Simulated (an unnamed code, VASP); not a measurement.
# CaSe: VASP beside the unnamed code, part 2 of 2

Aim: how closely do two programs agree when they are given the same cell, functional and k mesh?  The cell comes out of the VASP series on this material, whose earlier steps may have relaxed, scaled or displaced it; both programs get it as it stands.

VASP 6.6.1 and the unnamed code.

So far. Step 4 (Comparison): The walks stopped with 0.00 GPa left in the unnamed code and 0.01 GPa in VASP; each walk ends within a tolerance, so the volume difference is uncertain by about these residues over the bulk modulus, most in soft cells.

The database entry behind the starting cell differs from later determinations by our own check (0.1 to 0.3 % short, probably kX units), so it need not match the best structure at ambient conditions.

## 6. VASP: relaxation of cell and atoms, PBE

Level of this step: PBE; plane waves and PAW (Se, Ca_sv) (VASP).

The same cell, functional, mesh and smearing now go to VASP, with its own data sets and cutoff.

Input file INCAR:

```
SYSTEM = CaSe
PREC = Accurate
ENCUT = 450
EDIFF = 1E-06
NELM = 100
ISMEAR = 0
SIGMA = 0.03
LREAL = .FALSE.
ALGO = Normal
GGA = PE
NBANDS = 14
LORBIT = 11
LWAVE = .FALSE.
LCHARG = .FALSE.
KPAR = 4
IBRION = 2
NSW = 50
ISIF = 3
EDIFFG = -0.006
```

Input file POSCAR:

```
CaSe
1.0
    0.0000000000      2.9852692303      2.9852692303
    2.9852692303      0.0000000000      2.9852692303
    2.9852692303      2.9852692303      0.0000000000
Se Ca
1 1
Direct
    0.5000000000      0.5000000000      0.5000000000
    0.0000000000      0.0000000000      0.0000000000
```

Input file KPOINTS:

```
Automatic mesh
0
Gamma
6 6 6
0 0 0
```

The projector-augmented-wave data sets are Se and Ca_sv (PBE family, release 64).

The run is started by

```sh
mpirun -np 4 vasp_std
```

Numbers of over 12 decimals in the logs are rounded to 6 here.

Output:

```text
[banner, memory and clock lines left out]
running    4 mpi-ranks, on    1 nodes
[...]
LDA part: xc-table for (Slater+PW92), standard interpolation
 POSCAR, INCAR and KPOINTS ok, starting setup
[...]
entering main loop
       N       E                     dE             d eps       ncg     rms          rms(c)
DAV:   1     0.103627071373E+03    0.10363E+03   -0.69750E+03   448   0.942E+02
DAV:   2    -0.476897347644E+01   -0.10840E+03   -0.10368E+03   550   0.245E+02
DAV:   3    -0.938226942730E+01   -0.46133E+01   -0.45728E+01   616   0.480E+01
DAV:   4    -0.962684048931E+01   -0.24457E+00   -0.24394E+00   636   0.904E+00
[...]
DAV:  11    -0.948448819725E+01   -0.15229E-04   -0.66439E-05   514   0.745E-02    0.809E-03
DAV:  12    -0.948448718563E+01    0.10116E-05   -0.33261E-06   514   0.144E-02    0.415E-03
DAV:  13    -0.948448669098E+01    0.49465E-06   -0.10382E-06   314   0.704E-03
   1 F= -.94844867E+01 E0= -.94844867E+01  d E =-.948449E+01
[...]
N       E                     dE             d eps       ncg     rms          rms(c)
DAV:   1    -0.948549563826E+01   -0.10085E-02   -0.25797E-02   544   0.150E+00    0.181E-01
DAV:   2    -0.948475856763E+01    0.73707E-03   -0.18204E-03   564   0.380E-01    0.924E-02
DAV:   3    -0.948453147774E+01    0.22709E-03   -0.11661E-03   776   0.263E-01    0.339E-02
DAV:   4    -0.948453669157E+01   -0.52138E-05   -0.25156E-05   526   0.546E-02    0.182E-02
DAV:   5    -0.948455269200E+01   -0.16000E-04   -0.13025E-05   750   0.230E-02    0.137E-03
DAV:   6    -0.948455194738E+01    0.74462E-06   -0.39934E-07   278   0.698E-03
   2 F= -.94845519E+01 E0= -.94845519E+01  d E =-.652564E-04
 trial-energy change:   -0.000065  1 .order   -0.000064   -0.000152    0.000024
 step:   0.8650(harm=  0.8650)  dis= 0.00000  next Energy=    -9.484553 (dE=-0.659E-04)
 reached required accuracy - stopping structural energy minimisation
```

OUTCAR, selected parts (step 6):

```text
  Total        0.0071618      0.0071618      0.0071618      0.0000000      0.0000000     -0.0000000
  in kB        0.2163691      0.2163691      0.2163691      0.0000000      0.0000000     -0.0000000
  external PRESSURE =       0.2163691 kB  Pullay stress =       0.0000000 kB

 POSITION                                       TOTAL-FORCE (eV/Angst)
 -----------------------------------------------------------------------------------
      2.98197      2.98197      2.98197        -0.000000     -0.000000     -0.000000
      2.98197      2.98197      0.00000         0.000000      0.000000      0.000000
 -----------------------------------------------------------------------------------
    total drift:                               -0.000000      0.000000      0.000000

  FREE ENERGIE OF THE ION-ELECTRON SYSTEM (eV)
  ---------------------------------------------------
  free  energy   TOTEN  =        -9.4845519474 eV

  energy  without entropy=       -9.4845519474  energy(sigma->0) =       -9.48455195

[... 2 parts as in an earlier step ...]

[... 2 further parts left out ...]
[key lines of the parts left out:]
E-fermi :   2.4657
```

## 7. Differences

What differs besides the data sets and the points named for the pairs above, as far as they apply: VASP leaves aspherical gradient terms in its spheres out (LASPH is not set), the unnamed code keeps them. Total energies have different zeros and are not compared.

Both answers:

```csv
quantity,unnamed code,VASP,difference
volume (Å³),52.89,53.03,-0.27 %
"edge a after relaxation, in the typed setting (Å)",4.213,4.217,-0.09 %
```

The walks stopped with 0.00 GPa left in the unnamed code and 0.02 GPa in VASP; each walk ends within a tolerance, so the volume difference is uncertain by about these residues over the bulk modulus, most in soft cells.

## 8. VASP: relaxation of cell and atoms, PBEsol with D3(BJ)

The relaxed volume is the usual yardstick between codes: its relative difference is about their pressure difference at one cell divided by the bulk modulus. The cell compared in this pair holds 48.58 Å³, against 53.21 Å³ for the pair before.

INCAR: that of step 6 with these lines changed.

```diff
@@ -9,3 +9,4 @@
 ALGO = Normal
-GGA = PE
+GGA = PS
+IVDW = 12
 NBANDS = 14
```

Input file POSCAR:

```
CaSe
1.0
    0.0000000000      2.8960639071      2.8960639071
    2.8960639071      0.0000000000      2.8960639071
    2.8960639071      2.8960639071      0.0000000000
Se Ca
1 1
Direct
    0.5000000000      0.5000000000      0.5000000000
    0.0000000000      0.0000000000      0.0000000000
```

KPOINTS is that of step 6.

The run is started by

```sh
mpirun -np 4 vasp_std
```

Output:

```text
[banner, memory and clock lines left out]
running    4 mpi-ranks, on    1 nodes
[...]
|                                                                             |
|               ----> ADVICE to this user running VASP <----                  |
|                                                                             |
|     You enforced a specific xc type in the INCAR file but a different       |
|     [... a line on the potential file left out ...]
|     I HOPE YOU KNOW WHAT YOU ARE DOING!                                     |
|                                                                             |

 LDA part: xc-table for (Slater+PW92), standard interpolation
 POSCAR, INCAR and KPOINTS ok, starting setup
[...]
entering main loop
       N       E                     dE             d eps       ncg     rms          rms(c)
DAV:   1     0.981063636810E+02    0.98106E+02   -0.69537E+03   448   0.952E+02
DAV:   2    -0.603259533273E+01   -0.10414E+03   -0.99355E+02   562   0.247E+02
DAV:   3    -0.100161798914E+02   -0.39836E+01   -0.39571E+01   588   0.458E+01
DAV:   4    -0.102005425710E+02   -0.18436E+00   -0.18428E+00   652   0.871E+00
[...]
DAV:  10    -0.100553777982E+02   -0.21809E-04   -0.64780E-05   510   0.524E-02    0.161E-02
DAV:  11    -0.100553802142E+02   -0.24161E-05   -0.28003E-05   526   0.543E-02    0.521E-03
DAV:  12    -0.100553799378E+02    0.27640E-06   -0.12019E-06   404   0.993E-03
   1 F= -.10778582E+02 E0= -.10778582E+02  d E =-.107786E+02
[...]
reached required accuracy - stopping structural energy minimisation
```

Hardware: 4 MPI ranks of AMD EPYC 9R45 (Zen 5), shared host.

From OUTCAR (step 8):

```text
 Edisp (eV)   -0.72320

  Total       0.00437     0.00437     0.00437     0.00000     0.00000     0.00000
  in kB       0.14427     0.14427     0.14427     0.00000     0.00000     0.00000
  external pressure =        0.14 kB  Pullay stress =        0.00 kB

 POSITION                                       TOTAL-FORCE (eV/Angst)
 -----------------------------------------------------------------------------------
      2.89606      2.89606      2.89606         0.000000      0.000000      0.000000
      0.00000      0.00000      0.00000        -0.000000     -0.000000     -0.000000
 -----------------------------------------------------------------------------------
    total drift:                                0.000000      0.000000      0.000000

  FREE ENERGIE OF THE ION-ELECTRON SYSTEM (eV)
  ---------------------------------------------------
  free  energy   TOTEN  =       -10.7785820831 eV

  energy  without entropy=      -10.7785820831  energy(sigma->0) =      -10.77858208

[... 2 parts as in an earlier step ...]

[... 2 further parts left out ...]
[key lines of the parts left out:]
E-fermi :   2.9880
```

## 9. The unnamed code: relaxation of cell and atoms, PBEsol with D3(BJ)

The same cell, functional, mesh and smearing now go to the unnamed code, which takes its cutoff from its data sets.

The cell comes out of the VASP series on this material, whose earlier steps may have relaxed, scaled or displaced it; both programs get it as it stands.

Input file input.yaml:

```yaml
crystal:
  lattice:
    - [0.0, 2.8960639071, 2.8960639071]
    - [2.8960639071, 0.0, 2.8960639071]
    - [2.8960639071, 2.8960639071, 0.0]
  atoms:
    - { symbol: Se, position: [0.5, 0.5, 0.5] }
    - { symbol: Ca, position: [0.0, 0.0, 0.0] }
hamiltonian:
  xc: pbesol
  pseudopotentials: { kind: paw }
  dispersion: d3bj
kpoints:
  mp_grid: { grid: [6, 6, 6] }
scf:
  occupations: { method: gaussian, width: 0.03 }
relax:
  f_tol: 0.01
  max_steps: 60
  cell: { stress_tol: 0.05 }
output:
  forces: true
  stress: true
```

The run is started by

```sh
dft run input.yaml --threads 4 --pin off --max-ram 9216MiB --backend cpu --events-out ev --progress --plain --runs-dir out
```

Output:

```text
[...]
Crystal: 2 atoms, lattice volume = 48.580 Å³
Basis set: ecut = 420 eV, 941 PW (Γ), exchange–correlation on 60×60×60 points (8 copies of the dense FFT grid, shifted against one another)
Bands: 17, of which v1, the nominal top of the filled ones, is band 13 counted from 1 (12 counted from 0)
Symmetry: 48 space group operations
[...]
k-points: 16 of 216
[...]
-0.000572      -0.000000      -0.000000
       -0.000000      -0.000572      -0.000000
       -0.000000      -0.000000      -0.000572
  P = ⅓ Tr σ = -0.0006 GPa (-0.006 kbar)
--- Relaxed structure (3 steps of the walk, 3 accepted, 1 SCFs on fresh bases) ---
[...]
cell:  # Å, volume = 48.3928 Å³
    - [0, 2.892346, 2.892346]
    - [2.892346, 0, 2.892346]
    - [2.892346, 2.892346, 0]
  atoms:
    - { symbol: Se, position: [0.5, 0.5, 0.5] }
    - { symbol: Ca, position: [0, 0, 0] }
[key lines of the parts left out:]
SCF converged after 4 iterations
Free energy (F): -7222.749297 eV
Fermi energy:    8.651332 eV
```

Wall time 1.3 s (4 threads of Arm Neoverse V2, shared host); peak memory 0.32 GiB; 3.5 s of CPU time.

## 10. Differences

What differs besides the data sets and the points named for the pairs above, as far as they apply: the unnamed code makes its cores anew for this functional, VASP keeps those of its PBE data sets. Total energies have different zeros and are not compared.

Both answers:

```csv
quantity,unnamed code,VASP,difference
volume (Å³),48.39,48.58,-0.38 %
"edge a after relaxation, in the typed setting (Å)",4.090,4.096,-0.13 %
```

The walks stopped with 0.00 GPa left in the unnamed code and 0.01 GPa in VASP; each walk ends within a tolerance, so the volume difference is uncertain by about these residues over the bulk modulus, most in soft cells.

## 11. Results

| Quantity | Value |
| --- | --- |
| difference in volume (relaxation of cell and atoms, LDA) | -0.46 % |
| difference in volume (relaxation of cell and atoms, PBE) | -0.27 % |
| difference in volume (relaxation of cell and atoms, PBEsol with D3(BJ)) | -0.38 % |

The difference in volume is -0.46 % (relaxation of cell and atoms, LDA), within the 1.2 % picked in this series as the mark of a large difference, as far as the stopping tolerances let one tell. 1 further run on this material is not shown. Differences of this kind measure data sets and numerical settings, not the functional's error against experiment.

[Lines on the potential files, build, host, timing and source positions are cut from VASP's logs without a mark.]

[Logs are printed without paths, hosts, clocks, repeated set-up lines and the standing remarks that a program may print on its own settings, such as how far it seeks lower states.]

[Hosts, paths, dates, database ids (printed as entryN), source tags and the programs' standing remarks are cut or masked in the printed files.]
